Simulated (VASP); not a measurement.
# InBi (F-43m) in VASP: relaxation of the atoms with PBEsol

Aim: the relaxation of the atoms of InBi with PBEsol.

Program: VASP 6.6.1. These are calculated values, not measurements. Logs are shortened: lines on timing, memory, paths and dates and some standing lists are left out, and cuts for length are marked.

## (1) The cell of the first run

It takes space group F-43m (No. 216, cubic). The conventional cell has a = 6.767 Å, b = 6.767 Å, c = 6.767 Å, α = 90.00°, β = 90.00°, γ = 90.00°. Within 3.9 Å of In (site symmetry -43m) lie 4 Bi at 2.93 Å. Within 3.9 Å of Bi (site symmetry -43m) lie 4 In at 2.93 Å.

## (2) Relaxation of the atoms, PBEsol

The input, INCAR:

```
  PREC = Accurate
  ENCUT = 520
  EDIFF = 1E-6
  ISMEAR = -1
  SIGMA = 0.05
  LREAL = False
  LASPH = True
  NELM = 80
  ALGO = Normal
  ISIF = 2
  LWAVE = False
  LCHARG = False
  GGA = PS
  IBRION = 2
  NSW = 50
  EDIFFG = -0.01
```

The input, KPOINTS:

```
Automatic mesh
0
Gamma
  9 9 9
```

The input, POSCAR:

```
InBi
1.0
    0.0000000000      3.3835383100      3.3835383100
    3.3835383100      0.0000000000      3.3835383100
    3.3835383100      3.3835383100      0.0000000000
In Bi
1 1
Direct
    0.0000000000      0.0000000000      0.0000000000
    0.7500000000      0.7500000000      0.7500000000
```

Potentials or basis: VASP PAW PBE potentials, release 64 (In_d, Bi_d).

Run with:

```bash
$ cat potpaw_PBE.64/In_d/POTCAR potpaw_PBE.64/Bi_d/POTCAR > POTCAR
$ mpirun -np 1 vasp_std > vasp.out
```

OUTCAR:

```text
PREC = Accurate
   ENCUT = 520
   EDIFF = 1E-6
   ISMEAR = -1
   LREAL = False
   LASPH = True
   NELM = 80
   ISIF = 2
   GGA = PS
   IBRION = 2
   NSW = 50
   EDIFFG = -0.01

 ion  position               nearest neighbor table
   1  0.000  0.000  0.000-   2 2.93   2 2.93   2 2.93   2 2.93
   2  0.750  0.750  0.750-   1 2.93   1 2.93   1 2.93   1 2.93

  LATTYP: Found a face centered cubic cell.
 ALAT       =     6.7670766200

  Lattice vectors:

 A1 = (   0.0000000000,   3.3835383100,   3.3835383100)
 A2 = (   3.3835383100,   0.0000000000,   3.3835383100)
 A3 = (   3.3835383100,   3.3835383100,   0.0000000000)

Analysis of symmetry for initial positions (statically):
=====================================================================
 Subroutine PRICEL returns:
 Original cell was already a primitive cell.

 Routine SETGRP: Setting up the symmetry group for a
 face centered cubic supercell.

 Subroutine GETGRP returns: Found 24 space group operations
 (whereof 24 operations were pure point group operations)
 out of a pool of 48 trial point group operations.

The static configuration has the point symmetry T_d .

Analysis of symmetry for dynamics (positions and initial velocities):
=====================================================================
 Subroutine PRICEL returns:
 Original cell was already a primitive cell.

 Routine SETGRP: Setting up the symmetry group for a
 face centered cubic supercell.

 Subroutine GETGRP returns: Found 24 space group operations
 (whereof 24 operations were pure point group operations)
 out of a pool of 48 trial point group operations.

The dynamic configuration has the point symmetry T_d .

 Subroutine INISYM returns: Found 24 space group operations
 (whereof 24 operations are pure point group operations),
 and found     1 'primitive' translations

----------------------------------------------------------------------------------------

                                     Primitive cell

  volume of cell :      77.4717

  direct lattice vectors                    reciprocal lattice vectors
     0.000000000  3.383538310  3.383538310    -0.147774298  0.147774298  0.147774298
     3.383538310  0.000000000  3.383538310     0.147774298 -0.147774298  0.147774298
     3.383538310  3.383538310  0.000000000     0.147774298  0.147774298 -0.147774298

  length of vectors
     4.785045767  4.785045767  4.785045767     0.255952593  0.255952593  0.255952593

  position of ions in fractional coordinates (direct lattice)
     0.000000000  0.000000000  0.000000000
     0.750000000  0.750000000  0.750000000

  ion indices of the primitive-cell ions
   primitive index   ion index
                 1           1
                 2           2

----------------------------------------------------------------------------------------

 KPOINTS: Automatic mesh

Automatic generation of k-mesh.
 Grid dimensions read from file:
 generate k-points for:    9    9    9

 Generating k-lattice:

  Cartesian coordinates                     Fractional coordinates (reciprocal lattice)
    -0.016419366  0.016419366  0.016419366     0.111111111  0.000000000  0.000000000
     0.016419366 -0.016419366  0.016419366     0.000000000  0.111111111  0.000000000
     0.016419366  0.016419366 -0.016419366     0.000000000  0.000000000  0.111111111

  Length of vectors
     0.028439177  0.028439177  0.028439177

  Shift w.r.t. Gamma in fractional coordinates (k-lattice)
     0.000000000  0.000000000  0.000000000

 Subroutine IBZKPT returns following result:
 ===========================================

 Found     35 irreducible k-points:

 Following reciprocal coordinates:
            Coordinates               Weight
  0.000000  0.000000  0.000000      1.000000
  0.111111  0.000000  0.000000      8.000000
  0.222222  0.000000  0.000000      8.000000
  0.333333  0.000000  0.000000      8.000000
  0.444444  0.000000  0.000000      8.000000
  0.111111  0.111111  0.000000      6.000000
[... 16 lines left out ...]
 -0.333333  0.333333  0.000000     12.000000
  0.444444  0.444444  0.000000      6.000000
 [... further k-points ...]
   k-points           NKPTS =     35   k-points in BZ     NKDIM =     35   number of bands    NBANDS=     18
   number of dos      NEDOS =    301   number of ions     NIONS =      2
   total plane-waves  NPLWV =  46656
   dimension x,y,z NGX =    36 NGY =   36 NGZ =   36
   dimension x,y,z NGXF=    72 NGYF=   72 NGZF=   72
   ions per type =               1   1
   NGX,Y,Z   is equivalent  to a cutoff of  12.51, 12.51, 12.51 a.u.
   NGXF,Y,Z  is equivalent  to a cutoff of  25.01, 25.01, 25.01 a.u.
 SYSTEM =  unknown system
   PREC   = accura    normal or accurate (medium, high low for compatibility)
   ISTART =      0    job   : 0-new  1-cont  2-samecut
   ICHARG =      2    charge: 1-file 2-atom 10-const
   ISPIN  =      1    spin polarized calculation?
   LNONCOLLINEAR =      F non collinear calculations
   LSORBIT =      F    spin-orbit coupling
   LASPH  =      T    aspherical Exc in radial PAW
   ENCUT  =  520.0 eV  38.22 Ry    6.18 a.u.   8.90  8.90  8.90*2*pi/ulx,y,z
   NELM   =     80;   NELMIN=  2; NELMDL= -5     # of ELM steps
   EDIFF  = 0.1E-05   stopping-criterion for ELM
   LREAL  =      F    real-space projection
   EDIFFG = -.1E-01   stopping-criterion for IOM
   NSW    =     50    number of steps for IOM
   IBRION =      2    ionic relax: 0-MD 1-quasi-New 2-CG
   NFREE  =      1    steps in history (QN), initial steepest desc. (CG)
   ISIF   =      2    stress and relaxation
   ISYM   =      2    0-nonsym 1-usesym 2-fastsym
   POTIM  = 0.5000    time-step for ionic-motion
   TEBEG  =    0.0;   TEEND  =   0.0 temperature during run
   PSTRESS=    0.0 pullay stress
   NELECT =      28.0000    total number of electrons
   NUPDOWN=      -1.0000    fix difference up-down
   EMIN   =  10.00;   EMAX   =-10.00  energy-range for DOS
   EFERMI =   0.00;   METHOD = LEGACY
   ISMEAR =    -1;   SIGMA  =   0.05  broadening in eV -4-tet -1-fermi 0-gaus
   EFERMI_NEDOS =   21; number of points for ismear=-14 and -15
   IALGO  =     38    algorithm
   IMIX   =      4    mixing-type and parameters
     AMIX     =   0.40;   BMIX     =  1.00
     AMIX_MAG =   1.60;   BMIX_MAG =  1.00
  volume/ion in A,a.u.               =      38.74       261.40
  Fermi-wavevector in a.u.,A,eV,Ry     =   1.166129  2.203663 18.501960  1.359856
  Thomas-Fermi vector in A             =   2.302646
   LORBIT       =      0    0 simple, 1 ext, 2 COOP (PROOUT), +10 PAW based schemes
   GGA     = PS    functional components
   LHFCALC =     F    Hartree Fock is set to
   AEXX    =    0.0000 exact exchange contribution
   IVDW    =     0    specifies the selected vdW correction
   LEPSILON=     F    determine dielectric tensor
   LRPA    =     F    only Hartree local field effects (RPA)
 conjugate gradient relaxation of ions
 non-spin polarized calculation
  energy-cutoff  :      520.00
  volume of cell :       77.47
 maximum number of plane-waves:      2101
   NGX = 17   NGY = 17   NGZ = 17

 number of electron      27.9999996 magnetization

 Free energy of the ion-electron system (eV)
  ---------------------------------------------------
  ext. energy  EPLUGINS =         0.00000000
  ---------------------------------------------------
  free energy    TOTEN  =        -7.18007061 eV

  energy without entropy =       -7.17664003  energy(sigma->0) =       -7.17835532

 E-fermi :   4.2478     XC(G=0):  -8.6552

 val. band max:        4.2074150918   @ k =   0.1111   0.0000   0.0000
 cond. band min:       4.3020915621   @ k =   0.3333   0.0000   0.0000
 fundamental gap:      0.0946764704
 Fermi energy:         4.2478450992

 k-point     1 :       0.0000    0.0000    0.0000
  band No.  band energies     occupation
      1     -18.0531      2.00000
      2     -18.0531      2.00000
      3     -18.0531      2.00000
      4     -18.0263      2.00000
      5     -18.0263      2.00000
      6     -10.2112      2.00000
[... 10 lines left out ...]
     17       7.1879      0.00000
     18       7.1879      0.00000

 k-point     2 :       0.1111    0.0000    0.0000
  band No.  band energies     occupation
      1     -18.0530      2.00000
      2     -18.0528      2.00000
      3     -18.0528      2.00000
      4     -18.0262      2.00000
      5     -18.0262      2.00000
      6     -10.2192      2.00000
[... 10 lines left out ...]
     17       7.4010      0.00000
     18       7.4010      0.00000

 k-point     3 :       0.2222    0.0000    0.0000
  band No.  band energies     occupation
      1     -18.0530      2.00000
      2     -18.0521      2.00000
      3     -18.0521      2.00000
      4     -18.0257      2.00000
      5     -18.0257      2.00000
      6     -10.2389      2.00000
[... 10 lines left out ...]
     17       7.7971      0.00000
     18       8.1687      0.00000

 k-point     4 :       0.3333    0.0000    0.0000
  band No.  band energies     occupation
      1     -18.0530      2.00000
      2     -18.0514      2.00000
      3     -18.0514      2.00000
      4     -18.0251      2.00000
      5     -18.0251      2.00000
      6     -10.2604      2.00000
[... 375 lines left out ...]
      4     -18.0265      2.00000
      5     -18.0224      2.00000
      6     -10.2996      2.00000
[... 10 lines left out ...]
     17       9.7056      0.00000
     18      10.4184      0.00000

 k-point    23 :      -0.3333    0.3333    0.0000
  band No.  band energies     occupation
      1     -18.0533      2.00000
      2     -18.0506      2.00000
      3     -18.0494      2.00000
      4     -18.0256      2.00000
      5     -18.0233      2.00000
      6     -10.2950      2.00000
[... 10 lines left out ...]
     17       9.3047      0.00000
     18       9.7512      0.00000

 k-point    24 :       0.4444    0.4444    0.0000
  band No.  band energies     occupation
      1     -18.0566      2.00000
      2     -18.0481      2.00000
      3     -18.0481      2.00000
      4     -18.0275      2.00000
      5     -18.0214      2.00000
      6     -10.3043      2.00000
[... 10 lines left out ...]
     17      11.5778      0.00000
     18      11.5778      0.00000

 [... further k-points ...]
[... 5 lines left out ...]
  --------------------------------------------------------------------------------------
  -------------------------------------------------------------------------------------
  Total       -0.3533276     -0.3533276     -0.3533276      0.0000000      0.0000000      0.0000000
  in kB       -7.3070978     -7.3070978     -7.3070978      0.0000000      0.0000000      0.0000000
  external PRESSURE =      -7.3070978 kB  Pullay stress =       0.0000000 kB

 VOLUME and BASIS-vectors are now :
 -----------------------------------------------------------------------------
  energy-cutoff  :      520.00
  volume of cell :       77.47
      direct lattice vectors                 reciprocal lattice vectors
     0.000000000  3.383538310  3.383538310    -0.147774298  0.147774298  0.147774298
     3.383538310  0.000000000  3.383538310     0.147774298 -0.147774298  0.147774298
     3.383538310  3.383538310  0.000000000     0.147774298  0.147774298 -0.147774298

 POSITION                                       TOTAL-FORCE (eV/Angst)
 -----------------------------------------------------------------------------------
      0.00000      0.00000      0.00000         0.000000      0.000000      0.000000
      5.07531      5.07531      5.07531        -0.000000     -0.000000     -0.000000
 -----------------------------------------------------------------------------------
    total drift:                                0.000000      0.000000      0.000000

  FREE ENERGIE OF THE ION-ELECTRON SYSTEM (eV)
  ---------------------------------------------------
  free  energy   TOTEN  =        -7.1800706085 eV

  energy  without entropy=       -7.1766400310  energy(sigma->0) =       -7.17835532

 reached required accuracy - stopping structural energy minimisation
```

Run time: 90 s. Hardware: 1 thread of AMD EPYC 7R13, shared host; peak memory 0.2 GiB.

What came out:

```yaml
Free_energy: -7.1801 eV
Pressure_after_relaxing: -0.7 GPa
Band_gap_on_the_k_mesh: zero (bands 14 and 15 overlap by 0.21 eV)
```

Final structure:
```
In Bi
1.0
     0.00000    3.38354    3.38354
     3.38354    0.00000    3.38354
     3.38354    3.38354    0.00000
In Bi
1 1
Direct
  0.00000 0.00000 0.00000
  0.75000 0.75000 0.75000
```

Levels at points of the mesh, in eV from the Fermi level:
| k point | band 12 | band 13 | band 14 | band 15 | band 16 | band 17 |
| --- | --- | --- | --- | --- | --- | --- |
| (0.00, 0.00, 0.00) | -1.85 | 0.11 | 0.11 | 0.11 | 2.94 | 2.94 |

Caveat: the relaxation stopped at its first step, so nothing moved; the PAW data sets were made with another functional, which shifts forces and pressure a little; spin-orbit coupling is left out, which moves the levels of the heavy elements.

The gap in the log of VASP goes by the Fermi energy; the results here count the filled bands.